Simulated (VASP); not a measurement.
# KHfO3 (Pm-3m) in VASP: further runs

The runs below take KHfO3 through single point, with PBEsol+D3(BJ).

All numbers are computed with VASP 6.6.1; they aren't measurements. Logs are shortened: lines on timing, memory, paths and dates and some standing lists are left out, and cuts for length are marked.

### Step 1. The cell of the first run

The structure is cubic, space group Pm-3m (No. 221). The conventional cell has a = 4.140 Å, b = 4.140 Å, c = 4.140 Å, α = 90.00°, β = 90.00°, γ = 90.00°. Within 3.9 Å of K (site symmetry m-3m) lie 12 O at 2.93 Å and 8 Hf at 3.59 Å. Hf (site symmetry m-3m) has 6 O at 2.07 Å within 2.7 Å. Within 2.7 Å of O (site symmetry 4/mmm) lie 2 Hf at 2.07 Å.

### Step 2. Single point, PBEsol+D3(BJ)

Contents of INCAR:

```
PREC     = Accurate       # precision mode
ENCUT    = 600            # plane-wave cutoff, eV
EDIFF    = 1E-6           # SCF threshold, eV
ISMEAR   = -1             # smearing method
SIGMA    = 0.1            # smearing width, eV
LREAL    = False          # projectors in reciprocal space
LASPH    = True           # aspherical terms in the spheres
NELM     = 120            # most SCF steps
ALGO     = Normal         # electronic algorithm
ISIF     = 2              # what is computed and relaxed
LWAVE    = False          # write WAVECAR
LCHARG   = True           # write CHGCAR
GGA      = PS             # functional
IVDW     = 12             # dispersion correction
LELF     = True           # ELF
LVHAR    = True         
NBANDS   = 26             # bands
GGA_COMPAT= False
```

Contents of KPOINTS:

```
Automatic mesh
0
Gamma
  6 6 6
```

Contents of POSCAR:

```
KHfO3
1.0
    4.1404815420      0.0000000000      0.0000000000
    0.0000000000      4.1404815420      0.0000000000
    0.0000000000      0.0000000000      4.1404815420
K Hf O
1 1 3
Direct
    0.5000000000      0.5000000000      0.5000000000
    0.0000000000      0.0000000000      0.0000000000
    0.5000000000      0.0000000000      0.0000000000
    0.0000000000      0.5000000000      0.0000000000
    0.0000000000      0.0000000000      0.5000000000
```

Potentials or basis: VASP PAW PBE potentials, release 64 (K_sv, Hf_pv, O).

The run is started by

```sh
> cat potpaw_PBE.64/K_sv/POTCAR potpaw_PBE.64/Hf_pv/POTCAR potpaw_PBE.64/O/POTCAR > POTCAR
> mpirun -np 1 vasp_std > vasp.out
```

OUTCAR:

```text
PREC = Accurate
   ENCUT = 600
   EDIFF = 1E-6
   ISMEAR = -1
   LREAL = False
   LASPH = True
   NELM = 120
   ISIF = 2
   GGA = PS
   IVDW = 12
 IVDW          = 12

 ion  position               nearest neighbor table
   1  0.500  0.500  0.500-   2 3.59   2 3.59   2 3.59   2 3.59   2 3.59   2 3.59   2 3.59   2 3.59

   2  0.000  0.000  0.000-   3 2.07   4 2.07   5 2.07   5 2.07   4 2.07   3 2.07   1 3.59   1 3.59
                             1 3.59   1 3.59   1 3.59   1 3.59   1 3.59   1 3.59
   3  0.500  0.000  0.000-   2 2.07   2 2.07
   4  0.000  0.500  0.000-   2 2.07   2 2.07
   5  0.000  0.000  0.500-   2 2.07   2 2.07

  LATTYP: Found a simple cubic cell.
 ALAT       =     4.1404815420

  Lattice vectors:

 A1 = (   4.1404815420,   0.0000000000,   0.0000000000)
 A2 = (   0.0000000000,   4.1404815420,   0.0000000000)
 A3 = (   0.0000000000,   0.0000000000,   4.1404815420)

Analysis of symmetry for initial positions (statically):
=====================================================================
 Subroutine PRICEL returns:
 Original cell was already a primitive cell.

 Routine SETGRP: Setting up the symmetry group for a
 simple cubic supercell.

 Subroutine GETGRP returns: Found 48 space group operations
 (whereof 48 operations were pure point group operations)
 out of a pool of 48 trial point group operations.

The static configuration has the point symmetry O_h .

Analysis of symmetry for dynamics (positions and initial velocities):
=====================================================================
 Subroutine PRICEL returns:
 Original cell was already a primitive cell.

 Routine SETGRP: Setting up the symmetry group for a
 simple cubic supercell.

 Subroutine GETGRP returns: Found 48 space group operations
 (whereof 48 operations were pure point group operations)
 out of a pool of 48 trial point group operations.

The dynamic configuration has the point symmetry O_h .

 Subroutine INISYM returns: Found 48 space group operations
 (whereof 48 operations are pure point group operations),
 and found     1 'primitive' translations

----------------------------------------------------------------------------------------

                                     Primitive cell

  volume of cell :      70.9827

  direct lattice vectors                    reciprocal lattice vectors
     4.140481542  0.000000000  0.000000000     0.241517802  0.000000000  0.000000000
     0.000000000  4.140481542  0.000000000     0.000000000  0.241517802  0.000000000
     0.000000000  0.000000000  4.140481542     0.000000000  0.000000000  0.241517802

  length of vectors
     4.140481542  4.140481542  4.140481542     0.241517802  0.241517802  0.241517802

  position of ions in fractional coordinates (direct lattice)
     0.500000000  0.500000000  0.500000000
     0.000000000  0.000000000  0.000000000
     0.500000000  0.000000000  0.000000000
     0.000000000  0.500000000  0.000000000
     0.000000000  0.000000000  0.500000000

  ion indices of the primitive-cell ions
   primitive index   ion index
                 1           1
                 2           2
                 3           3
                 4           4
                 5           5

----------------------------------------------------------------------------------------

 KPOINTS: Automatic mesh

Automatic generation of k-mesh.
 Grid dimensions read from file:
 generate k-points for:    6    6    6

 Generating k-lattice:

  Cartesian coordinates                     Fractional coordinates (reciprocal lattice)
     0.040252967  0.000000000  0.000000000     0.166666667  0.000000000  0.000000000
     0.000000000  0.040252967  0.000000000     0.000000000  0.166666667  0.000000000
     0.000000000  0.000000000  0.040252967     0.000000000  0.000000000  0.166666667

  Length of vectors
     0.040252967  0.040252967  0.040252967

  Shift w.r.t. Gamma in fractional coordinates (k-lattice)
     0.000000000  0.000000000  0.000000000

 Subroutine IBZKPT returns following result:
 ===========================================

 Found     20 irreducible k-points:

 Following reciprocal coordinates:
            Coordinates               Weight
  0.000000  0.000000  0.000000      1.000000
  0.166667  0.000000  0.000000      6.000000
  0.333333  0.000000  0.000000      6.000000
  0.500000  0.000000  0.000000      3.000000
  0.166667  0.166667  0.000000     12.000000
  0.333333  0.166667  0.000000     24.000000
[... 12 lines left out ...]
  0.500000  0.500000  0.333333      6.000000
  0.500000  0.500000  0.500000      1.000000
   k-points           NKPTS =     20   k-points in BZ     NKDIM =     20   number of bands    NBANDS=     26
   number of dos      NEDOS =    301   number of ions     NIONS =      5
   total plane-waves  NPLWV =  46656
   dimension x,y,z NGX =    36 NGY =   36 NGZ =   36
   dimension x,y,z NGXF=    72 NGYF=   72 NGZF=   72
   ions per type =               1   1   3
   NGX,Y,Z   is equivalent  to a cutoff of  14.45, 14.45, 14.45 a.u.
   NGXF,Y,Z  is equivalent  to a cutoff of  28.91, 28.91, 28.91 a.u.
 SYSTEM =  unknown system
   PREC   = accura    normal or accurate (medium, high low for compatibility)
   ISTART =      0    job   : 0-new  1-cont  2-samecut
   ICHARG =      2    charge: 1-file 2-atom 10-const
   ISPIN  =      1    spin polarized calculation?
   LNONCOLLINEAR =      F non collinear calculations
   LSORBIT =      F    spin-orbit coupling
   LASPH  =      T    aspherical Exc in radial PAW
   ENCUT  =  600.0 eV  44.10 Ry    6.64 a.u.   8.27  8.27  8.27*2*pi/ulx,y,z
   NELM   =    120;   NELMIN=  2; NELMDL= -5     # of ELM steps
   EDIFF  = 0.1E-05   stopping-criterion for ELM
   LREAL  =      F    real-space projection
   EDIFFG = 0.1E-04   stopping-criterion for IOM
   NSW    =      0    number of steps for IOM
   IBRION =     -1    ionic relax: 0-MD 1-quasi-New 2-CG
   NFREE  =      0    steps in history (QN), initial steepest desc. (CG)
   ISIF   =      2    stress and relaxation
   ISYM   =      2    0-nonsym 1-usesym 2-fastsym
   POTIM  = 0.5000    time-step for ionic-motion
   TEBEG  =    0.0;   TEEND  =   0.0 temperature during run
   PSTRESS=    0.0 pullay stress
   NELECT =      37.0000    total number of electrons
   NUPDOWN=      -1.0000    fix difference up-down
[... 4 lines left out ...]
   IALGO  =     38    algorithm
   IMIX   =      4    mixing-type and parameters
     AMIX     =   0.40;   BMIX     =  1.00
     AMIX_MAG =   1.60;   BMIX_MAG =  1.00
  volume/ion in A,a.u.               =      14.20        95.80
  Fermi-wavevector in a.u.,A,eV,Ry     =   1.317522  2.489756 23.617868  1.735864
  Thomas-Fermi vector in A             =   2.447557
   LORBIT       =      0    0 simple, 1 ext, 2 COOP (PROOUT), +10 PAW based schemes
   GGA     = PS    functional components
   LHFCALC =     F    Hartree Fock is set to
   AEXX    =    0.0000 exact exchange contribution
   IVDW    =    12    specifies the selected vdW correction
   LEPSILON=     F    determine dielectric tensor
   LRPA    =     F    only Hartree local field effects (RPA)
 non-spin polarized calculation
  energy-cutoff  :      600.00
  volume of cell :       70.98
 maximum number of plane-waves:      2401
 NGX is ok and might be reduce to    36
   NGX = 17   NGY = 17   NGZ = 17

 number of electron      36.9999992 magnetization

 Free energy of the ion-electron system (eV)
  ---------------------------------------------------
  ext. energy  EPLUGINS =         0.00000000
  ---------------------------------------------------
  free energy    TOTEN  =       -40.13590072 eV

  energy without entropy =      -40.01673923  energy(sigma->0) =      -40.07631998

 E-fermi :   0.4101     XC(G=0): -10.4649

 val. band max:        0.4015286863   @ k =   0.3333   0.3333   0.1667
 cond. band min:       0.4408007511   @ k =   0.5000   0.3333   0.3333
 fundamental gap:      0.0392720648
 Fermi energy:         0.4100548985

 k-point     1 :       0.0000    0.0000    0.0000
  band No.  band energies     occupation
      1     -27.9042      2.00000
      2     -27.9042      2.00000
      3     -27.9042      2.00000
      4     -26.5264      2.00000
      5     -16.1083      2.00000
      6     -15.4969      2.00000
[... 18 lines left out ...]
     25       8.4418      0.00000
     26       9.5917      0.00000

 k-point     2 :       0.1667    0.0000    0.0000
  band No.  band energies     occupation
      1     -27.9423      2.00000
      2     -27.9032      2.00000
      3     -27.9032      2.00000
      4     -26.5207      2.00000
      5     -16.0409      2.00000
      6     -15.4927      2.00000
[... 18 lines left out ...]
     25       8.7704      0.00000
     26       9.6081      0.00000

 k-point     3 :       0.3333    0.0000    0.0000
  band No.  band energies     occupation
      1     -28.0164      2.00000
      2     -27.9010      2.00000
      3     -27.9010      2.00000
      4     -26.5099      2.00000
      5     -15.9939      2.00000
      6     -15.4841      2.00000
[... 18 lines left out ...]
     25       9.3380      0.00000
     26       9.6966      0.00000

 k-point     4 :       0.5000    0.0000    0.0000
  band No.  band energies     occupation
      1     -28.0526      2.00000
      2     -27.8999      2.00000
      3     -27.8999      2.00000
      4     -26.5047      2.00000
      5     -15.9923      2.00000
      6     -15.4798      2.00000
[... 18 lines left out ...]
     25       9.4540      0.00000
     26       9.8612      0.00000

 k-point     5 :       0.1667    0.1667    0.0000
  band No.  band energies     occupation
      1     -27.9423      2.00000
      2     -27.9393      2.00000
      3     -27.9021      2.00000
      4     -26.5164      2.00000
      5     -15.9510      2.00000
      6     -15.4025      2.00000
[... 18 lines left out ...]
     25       9.0962      0.00000
     26       9.9773      0.00000

 k-point     6 :       0.3333    0.1667    0.0000
  band No.  band energies     occupation
      1     -28.0142      2.00000
      2     -27.9378      2.00000
      3     -27.9000      2.00000
      4     -26.5081      2.00000
      5     -15.8775      2.00000
      6     -15.3682      2.00000
[... 311 lines left out ...]
 k-point    17 :       0.3333    0.3333    0.3333
  band No.  band energies     occupation
      1     -28.0064      2.00000
      2     -28.0047      2.00000
      3     -28.0047      2.00000
      4     -26.4988      2.00000
      5     -15.1222      2.00000
      6     -14.9094      2.00000
[... 18 lines left out ...]
     25      10.2927      0.00000
     26      11.5898      0.00000

 k-point    18 :       0.5000    0.3333    0.3333
  band No.  band energies     occupation
      1     -28.0400      2.00000
      2     -28.0041      2.00000
      3     -28.0034      2.00000
      4     -26.4969      2.00000
      5     -15.0480      2.00000
      6     -14.8979      2.00000
[... 18 lines left out ...]
     25      10.0234      0.00000
     26      11.5332      0.00000

 k-point    19 :       0.5000    0.5000    0.3333
  band No.  band energies     occupation
      1     -28.0384      2.00000
      2     -28.0384      2.00000
      3     -28.0026      2.00000
      4     -26.4949      2.00000
      5     -14.9596      2.00000
      6     -14.6991      2.00000
[... 18 lines left out ...]
     25      10.0121      0.00000
     26      11.1251      0.00000

 k-point    20 :       0.5000    0.5000    0.5000
  band No.  band energies     occupation
      1     -28.0371      2.00000
      2     -28.0371      2.00000
      3     -28.0371      2.00000
      4     -26.4925      2.00000
      5     -14.6842      2.00000
      6     -14.6842      2.00000
[... 18 lines left out ...]
     25       9.4169      0.00000
     26      10.8198      0.00000

------------------------ aborting loop because EDIFF is reached ----------------------------------------

 Edisp (eV)   -0.96824

 E8    (eV) :    -0.6635

  FORCE on cell =-STRESS in cart. coord.  units (eV):
  Direction    XX          YY          ZZ          XY          YZ          ZX
  --------------------------------------------------------------------------------------
  -------------------------------------------------------------------------------------
  Total      -1.59245    -1.59245    -1.59245    -0.00000     0.00000    -0.00000
  in kB     -35.94386   -35.94386   -35.94386    -0.00000     0.00000    -0.00000
  external pressure =      -35.94 kB  Pullay stress =        0.00 kB

 VOLUME and BASIS-vectors are now :
 -----------------------------------------------------------------------------
  energy-cutoff  :      600.00
  volume of cell :       70.98
      direct lattice vectors                 reciprocal lattice vectors
     4.140481542  0.000000000  0.000000000     0.241517802  0.000000000  0.000000000
     0.000000000  4.140481542  0.000000000     0.000000000  0.241517802  0.000000000
     0.000000000  0.000000000  4.140481542     0.000000000  0.000000000  0.241517802

 POSITION                                       TOTAL-FORCE (eV/Angst)
 -----------------------------------------------------------------------------------
      2.07024      2.07024      2.07024         0.000000      0.000000      0.000000
      0.00000      0.00000      0.00000         0.000000      0.000000      0.000000
      2.07024      0.00000      0.00000         0.000000      0.000000      0.000000
      0.00000      2.07024      0.00000         0.000000      0.000000      0.000000
      0.00000      0.00000      2.07024         0.000000      0.000000      0.000000
 -----------------------------------------------------------------------------------
    total drift:                                0.000000      0.000000     -0.000000

  FREE ENERGIE OF THE ION-ELECTRON SYSTEM (eV)
  ---------------------------------------------------
  free  energy   TOTEN  =       -41.1041412196 eV

  energy  without entropy=      -40.9849797262  energy(sigma->0) =      -41.04456047
```

Run time: 56 s. Hardware: 1 thread of Intel Xeon 8259CL, shared host; peak memory 0.24 GiB.

Results:

* Free energy: -41.1041 eV
* Pressure: -3.6 GPa
* Band gap on the k mesh: zero (an odd number of electrons rules out a gap without spin polarisation)
* Dispersion energy per atom: -0.194 eV

Caveat: the cell stands under tension; the PAW data sets were made with another functional, which shifts forces and pressure a little; spin-orbit coupling is left out, which moves the levels of the heavy elements; an odd number of electrons without spin polarisation forces a metal; a magnetic or distorted state may lie lower.

### Step 3. Single point, PBEsol+D3(BJ)

This run uses another cell than the first one, of 14.59 Å³/atom.

Contents of INCAR:

```
SYSTEM = KHfO3
PREC = Accurate
ENCUT = 600
EDIFF = 1E-6
ISMEAR = -1
SIGMA = 0.1
LREAL = .FALSE.
LASPH = .TRUE.
NELM = 120
ALGO = Normal
ISIF = 2
LWAVE = .FALSE.
LCHARG = .FALSE.
GGA = PS
IVDW = 12
NBANDS = 26
GGA_COMPAT = .FALSE.
```

Contents of KPOINTS:

```
regular mesh
0
G
  6 6 6
  0 0 0
```

POSCAR, as its differences from that of step 2:

```diff
@@ -2,5 +2,5 @@
 1.0
-    4.1404815420      0.0000000000      0.0000000000
-    0.0000000000      4.1404815420      0.0000000000
-    0.0000000000      0.0000000000      4.1404815420
+    4.1779540000      0.0000000000      0.0000000000
+    0.0000000000      4.1779540000      0.0000000000
+    0.0000000000      0.0000000000      4.1779540000
 K Hf O
```

Potentials or basis: VASP PAW PBE potentials, release 64 (K_sv, Hf_pv, O).

The run is started by

```sh
> cat potpaw_PBE.64/K_sv/POTCAR potpaw_PBE.64/Hf_pv/POTCAR potpaw_PBE.64/O/POTCAR > POTCAR
> mpirun -np 1 vasp_std > vasp.out
```

Wall time 74 s (1 thread of Intel Xeon 8259CL, shared host); peak memory 0.24 GiB.

The run converged. Its results:

- Free energy: -41.0418 eV
- Pressure: -7.1 GPa
- Band gap on the k mesh: zero (an odd number of electrons rules out a gap without spin polarisation)
- Dispersion energy per atom: -0.188 eV

Levels at points of the mesh, in eV from the Fermi level:
```tsv
k point	band 17	band 18	band 19	band 20	band 21	band 22
(0.00, 0.00, 0.00)	-0.13	-0.13	-0.13	4.47	4.47	4.47
(0.50, 0.00, 0.00)	-0.92	-0.29	-0.29	4.69	6.66	6.66
(0.50, 0.50, 0.00)	-0.93	-0.83	0.26	6.67	6.67	7.97
(0.50, 0.50, 0.50)	0.29	0.29	0.29	8.11	8.11	8.11
```

Caveat: the cell stands under tension; the PAW data sets were made with another functional, which shifts forces and pressure a little; spin-orbit coupling is left out, which moves the levels of the heavy elements; an odd number of electrons without spin polarisation forces a metal; a magnetic or distorted state may lie lower.

### Step 4. Single point, PBEsol+D3(BJ)

This run uses another cell than the first one, of 15.36 Å³/atom.

Contents of INCAR:

```
ALGO     = Normal         # electronic algorithm
EDIFF    = 1E-6           # SCF threshold, eV
ENCUT    = 600            # plane-wave cutoff, eV
GGA      = PS             # functional
GGA_COMPAT= False        
ISIF     = 2              # what is computed and relaxed
ISMEAR   = -1             # smearing method
IVDW     = 12             # dispersion correction
LASPH    = True           # aspherical terms in the spheres
LCHARG   = False          # write CHGCAR
LREAL    = False          # projectors in reciprocal space
LWAVE    = False          # write WAVECAR
NBANDS   = 26             # bands
NELM     = 120            # most SCF steps
PREC     = Accurate       # precision mode
SIGMA    = 0.1            # smearing width, eV
```

Contents of KPOINTS:

```
k-points
0
Gamma
  6 6 6
```

POSCAR, as its differences from that of step 3:

```diff
@@ -2,5 +2,5 @@
 1.0
-    4.1779540000      0.0000000000      0.0000000000
-    0.0000000000      4.1779540000      0.0000000000
-    0.0000000000      0.0000000000      4.1779540000
+    4.2509460833      0.0000000000      0.0000000000
+    0.0000000000      4.2509460833      0.0000000000
+    0.0000000000      0.0000000000      4.2509460833
 K Hf O
```

The run is started by

```sh
> cat potpaw_PBE.64/K_sv/POTCAR potpaw_PBE.64/Hf_pv/POTCAR potpaw_PBE.64/O/POTCAR > POTCAR
> mpirun -np 1 vasp_std > vasp.out
```

Run time: 1.8 min. Hardware: 1 thread of Intel Xeon 8259CL, shared host; peak memory 0.24 GiB.

The run converged. Its results:

```yaml
Free_energy: -40.8032 eV
Pressure: -12.7 GPa
Band_gap_on_the_k_mesh: zero (an odd number of electrons rules out a gap without spin polarisation)
Dispersion_energy_per_atom: -0.178 eV
```

Levels at points of the mesh, in eV from the Fermi level:
```tsv
k point	band 16	band 17	band 18	band 19	band 20	band 21	band 22	band 23
(0.00, 0.00, 0.00)	-0.52	-0.17	-0.17	-0.17	4.30	4.30	4.30	5.62
(0.50, 0.00, 0.00)	-1.43	-0.84	-0.32	-0.32	4.50	6.30	6.30	7.92
(0.50, 0.50, 0.00)	-0.94	-0.89	-0.89	0.25	6.32	6.32	7.51	8.14
(0.50, 0.50, 0.50)	-2.65	0.27	0.27	0.27	7.63	7.63	7.63	8.74
```

Caveat: the cell stands under tension; the PAW data sets were made with another functional, which shifts forces and pressure a little; spin-orbit coupling is left out, which moves the levels of the heavy elements; an odd number of electrons without spin polarisation forces a metal; a magnetic or distorted state may lie lower.

### Step 5. The runs side by side

```tsv
cell	gap on the mesh (eV)	pressure (GPa)
a = 4.140 Å, 5 atoms	none	-3.6
a = 4.178 Å, 5 atoms	none	-7.1
a = 4.251 Å, 5 atoms	none	-12.7
```

Alike in all rows: task single point; level PBEsol+D3(BJ); potentials or basis VASP PAW PBE potentials, release 64 (K_sv, Hf_pv, O); no spin polarisation; k mesh 6 × 6 × 6; cutoff (eV) 600; smearing fermi-dirac 0.1 eV.

Caveats: the cell stands under tension; the PAW data sets were made with another functional, which shifts forces and pressure a little; spin-orbit coupling is left out, which moves the levels of the heavy elements; an odd number of electrons without spin polarisation forces a metal; a magnetic or distorted state may lie lower.

Total energies depend on the potentials used, so only differences within one code and one set of settings carry meaning.
